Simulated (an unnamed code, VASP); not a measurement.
# Ti3Al in two plane-wave programs, part 2 of 2

Wanted: the spread between two codes on one cell, functional and k mesh. The cell is taken from a series of runs on this material, whose earlier steps may have relaxed, scaled, displaced or heated it; both programs get it as it stands.

VASP 6.6.1 and the unnamed code.

So far. Step 3 (VASP: single point, PBE, pair 1): The run ends at a pressure of 1.67 GPa.

## 6. VASP: single point, PBE, pair 2

Level of this step: PBE, spin-polarised from a ferromagnetic start; plane waves and PAW (Ti_sv, Al) (VASP).

The same cell, functional, mesh and smearing now go to VASP, with its own data sets.

The input, INCAR:

```
SYSTEM = Ti3Al
PREC = Accurate
ENCUT = 400
EDIFF = 1E-06
NELM = 200
ISMEAR = -1
SIGMA = 0.1
LREAL = .FALSE.
ALGO = Normal
GGA = PE
NBANDS = 29
ISPIN = 2
MAGMOM = 1.01 1.01 1.32 -0
LASPH = .TRUE.
LMAXMIX = 4
LORBIT = 11
LWAVE = .FALSE.
LCHARG = .FALSE.
ISIF = 2
NUPDOWN = 4.5
GGA_COMPAT = .FALSE.
```

The input, POSCAR:

```
Ti3Al
1.0
    0.0000000000      3.2317810000      3.2317810000
    3.2317810000      0.0000000000      3.2317810000
    3.2317810000      3.2317810000      0.0000000000
Ti Al
3 1
Direct
    0.7500000000      0.7500000000      0.7500000000
    0.2500000000      0.2500000000      0.2500000000
    0.0000000000      0.0000000000      0.0000000000
    0.5000000000      0.5000000000      0.5000000000
```

The input, KPOINTS:

```
Automatic mesh
0
Gamma
6 6 6
0 0 0
```

The projector-augmented-wave data sets are Ti_sv and Al (PBE family, release 64).

Command:

```bash
$ mpirun -np 1 vasp_std
```

Numbers of over 12 decimals in the logs are rounded to 6 here.

What it wrote:

```text
[... set-up lines as in an earlier step ...]
 entering main loop
       N       E                     dE             d eps       ncg     rms          rms(c)
DAV:   1     0.419443702306E+03    0.41944E+03   -0.16477E+04  1856   0.133E+03
DAV:   2     0.174644761165E+02   -0.40198E+03   -0.39209E+03  1891   0.429E+02
DAV:   3    -0.268662630184E+02   -0.44331E+02   -0.43137E+02  3375   0.128E+02
DAV:   4    -0.302393638294E+02   -0.33731E+01   -0.33497E+01  2558   0.302E+01
[...]
DAV:  13    -0.275539024844E+02   -0.81204E-04   -0.20710E-04  2410   0.104E-01    0.150E-02
DAV:  14    -0.275539073861E+02   -0.49017E-05   -0.19601E-05  2473   0.301E-02    0.875E-03
DAV:  15    -0.275539070973E+02    0.28879E-06   -0.17994E-06  1711   0.928E-03
   1 F= -.27553907E+02 E0= -.27485453E+02  d E =-.136909E+00  mag=     4.5001
```

From OUTCAR (step 6):

```text
  Total        1.0183701      1.0183701      1.0183701      0.0000000     -0.0000000      0.0000000
  in kB       24.1690988     24.1690988     24.1690988      0.0000000     -0.0000000      0.0000000
  external PRESSURE =      24.1690988 kB  Pullay stress =       0.0000000 kB

 POSITION                                       TOTAL-FORCE (eV/Angst)
 -----------------------------------------------------------------------------------
      4.84767      4.84767      4.84767         0.000000      0.000000      0.000000
      1.61589      1.61589      1.61589        -0.000000     -0.000000     -0.000000
      0.00000      0.00000      0.00000         0.000000     -0.000000     -0.000000
      3.23178      3.23178      3.23178         0.000000     -0.000000     -0.000000
 -----------------------------------------------------------------------------------
    total drift:                                0.000000     -0.000000      0.000000

  FREE ENERGIE OF THE ION-ELECTRON SYSTEM (eV)
  ---------------------------------------------------
  free  energy   TOTEN  =       -27.5539070973 eV

  energy  without entropy=      -27.4169983619  energy(sigma->0) =      -27.48545273

 magnetization (x)
# of ion       s       p       d       tot
------------------------------------------
    1        0.014   0.062   0.915   0.990
    2        0.014   0.062   0.915   0.990
    3        0.014   0.076   1.198   1.287
    4       -0.015  -0.014   0.000  -0.029
--------------------------------------------------
tot          0.026   0.186   3.027   3.238

[... 2 parts as in an earlier step ...]

[... 1 further part left out ...]
[key lines of the parts left out:]
E-fermi :   7.9880
```

The run ends at a pressure of 2.42 GPa.

## 7. Side by side

Both answers:

| quantity | unnamed code | VASP | difference |
| --- | --- | --- | --- |
| total moment, fixed by the input (μB) | 4.50 | 4.50 | 0.00 |
| moment on Ti3 (μB) | 1.31 | 1.29 | +0.03 |
| moment on Ti1 (μB) | 1.01 | 0.99 | +0.02 |
| moment on Ti2 (μB) | 1.01 | 0.99 | +0.02 |

## 8. The unnamed code: single point, PBE, pair 3

With cell and atoms fixed, the geometry can't cause a difference; cores, projectors, grids and the points listed under the comparison can.

The cell is taken from a series of runs on this material, whose earlier steps may have relaxed, scaled, displaced or heated it; both programs get it as it stands.

The input, input.yaml:

```yaml
crystal:
  lattice:
    - [0.0, 3.231781, 3.231781]
    - [3.231781, 0.0, 3.231781]
    - [3.231781, 3.231781, 0.0]
  atoms:
    - { symbol: Ti, position: [0.75, 0.75, 0.75] }
    - { symbol: Ti, position: [0.25, 0.25, 0.25] }
    - { symbol: Ti, position: [0.0, 0.0, 0.0], spin: 0.96 }
    - { symbol: Al, position: [0.5, 0.5, 0.5] }
magnetization:
  spin_polarized: true
kpoints:
  mp_grid: { grid: [6, 6, 6] }
hamiltonian:
  xc: pbe
scf:
  occupations: { method: fermi_dirac, width: 0.1 }
  max_iter: 120
  convergence: { dr2_threshold: 1.0e-10 }
basis:
  ecutwfc: 420.0
```

Command:

```bash
$ dft run input.yaml --threads 1 --pin off --max-ram 2048MiB --backend cpu --events-out ev --progress --plain --runs-dir out
```

What it wrote:

```text
[...]
Crystal: 4 atoms, lattice volume = 67.508 Å³
Basis set: ecut = 420 eV, 1363 PW (Γ)
Bands: 24, of which v1, the nominal top of the filled ones, is band 20 counted from 1 (19 counted from 0)
Symmetry: 48 space group operations
[...]
k-points: 16 of 216
[...]
Starting moments: Σ|m| = 0.96 μB on 1 of 4 sites
[...]
Absolute magnetization: 1.9356 μB (∫|ρ↑−ρ↓|, with the PAW one-centre terms)
[...]
Per-site moments (μB) at R_I (Å): [(0.245680, 1.154507), (0.245680, 1.154507), (0.956583, 1.154507), (-0.026089, 1.154507)]
Free energy (F): -8037.225229 eV
[...]
Internal energy: -8037.050082 eV  (E = F + TS)
E sigma→0 (E₀):  -8037.137655 eV
Entropy (-TS):   -0.175146 eV (-43.787 meV/atom)
Fermi energy:    11.977353 eV
[...]
[key lines of the parts left out:]
SCF converged after 16 iterations
Magnetization: 1.8705 μB (20.4353 up, 18.5647 down)
```

It took 5.1 s on 1 thread of Arm Neoverse V2, shared host; peak memory 0.36 GiB.

## 9. VASP: single point, PBE, pair 3

The same cell, functional, mesh and smearing now go to VASP, with its own data sets.

INCAR: that of step 6 with these lines changed.

```diff
@@ -10,5 +10,5 @@
 GGA = PE
-NBANDS = 29
+NBANDS = 28
 ISPIN = 2
-MAGMOM = 1.01 1.01 1.32 -0
+MAGMOM = 0.25 0.25 0.96 -0.03
 LASPH = .TRUE.
@@ -19,3 +19,2 @@
 ISIF = 2
-NUPDOWN = 4.5
 GGA_COMPAT = .FALSE.
```

POSCAR is that of step 6.

KPOINTS is that of step 6.

Command:

```bash
$ mpirun -np 1 vasp_std
```

What it wrote:

```text
[... set-up lines as in an earlier step ...]
 entering main loop
       N       E                     dE             d eps       ncg     rms          rms(c)
DAV:   1     0.415822976879E+03    0.41582E+03   -0.16640E+04  1792   0.136E+03
DAV:   2     0.157350244594E+02   -0.40009E+03   -0.39302E+03  1800   0.444E+02
DAV:   3    -0.280299351256E+02   -0.43765E+02   -0.42857E+02  3316   0.130E+02
DAV:   4    -0.315678611938E+02   -0.35379E+01   -0.35134E+01  2608   0.311E+01
[...]
DAV:  14    -0.279556971450E+02   -0.54578E-05   -0.41747E-05  2496   0.474E-02    0.104E-02
DAV:  15    -0.279556956286E+02    0.15164E-05   -0.58267E-06  2204   0.166E-02    0.633E-03
DAV:  16    -0.279556953574E+02    0.27117E-06   -0.98838E-07  1220   0.125E-02
   1 F= -.27955695E+02 E0= -.27867905E+02  d E =-.175582E+00  mag=     1.8684
```

Hardware: 1 MPI rank of Intel Xeon 6975P-C (Granite Rapids), shared host.

OUTCAR, selected parts (step 9):

```text
  Total       -0.2778568     -0.2778568     -0.2778568      0.0000000      0.0000000      0.0000000
  in kB       -6.5944075     -6.5944075     -6.5944075      0.0000000      0.0000000      0.0000000
  external PRESSURE =      -6.5944075 kB  Pullay stress =       0.0000000 kB

 POSITION                                       TOTAL-FORCE (eV/Angst)
 -----------------------------------------------------------------------------------
      4.84767      4.84767      4.84767        -0.000000     -0.000000     -0.000000
      1.61589      1.61589      1.61589         0.000000      0.000000      0.000000
      0.00000      0.00000      0.00000         0.000000      0.000000     -0.000000
      3.23178      3.23178      3.23178         0.000000      0.000000     -0.000000
 -----------------------------------------------------------------------------------
    total drift:                                0.000000     -0.000000      0.000000

  FREE ENERGIE OF THE ION-ELECTRON SYSTEM (eV)
  ---------------------------------------------------
  free  energy   TOTEN  =       -27.9556953574 eV

  energy  without entropy=      -27.7801137120  energy(sigma->0) =      -27.86790453

 magnetization (x)
# of ion       s       p       d       tot
------------------------------------------
    1        0.003   0.030   0.203   0.236
    2        0.003   0.030   0.203   0.236
    3        0.013   0.030   0.901   0.944
    4       -0.006  -0.013   0.000  -0.020
--------------------------------------------------
tot          0.012   0.076   1.308   1.395

[... 1 part as in an earlier step ...]

[... 2 further parts left out ...]
[key lines of the parts left out:]
E-fermi :   8.1145
```

The run ends at a pressure of -0.66 GPa.

## 10. Differences

Compared:

| quantity | unnamed code | VASP | difference |
| --- | --- | --- | --- |
| total moment (μB) | 1.87 | 1.87 | 0.00 |
| moment on Ti3 (μB) | 0.96 | 0.94 | +0.01 |
| moment on Ti1 (μB) | 0.25 | 0.24 | +0.01 |
| moment on Ti2 (μB) | 0.25 | 0.24 | +0.01 |

## 11. What came out

```yaml
difference_in_moment_on_ti3_single_point_pbe_pair_1: 0.026 μB
difference_in_moment_on_ti3_single_point_pbe_pair_2: 0.028 μB
difference_in_total_moment_single_point_pbe_pair_3: 0.0021 μB
```

The difference in moment on Ti3 is 0.026 μB (single point, PBE, pair 1). Pairs 1 and 2 hold one cell, so they aren't independent. How closely two codes agree says nothing of how well the functional describes the real material.

[Lines on the potential files, build, host, timing and source positions are cut from VASP's logs without a mark.]

[Logs are printed without paths, hosts, clocks, repeated set-up lines and the standing remarks that a program may print on its own settings, such as how far it seeks lower states.]

[Hosts, paths, dates, database ids (printed as entryN), source tags and the programs' standing remarks are cut or masked in the printed files.]

[VASP runs that did not converge can be left out without a line of their own.]
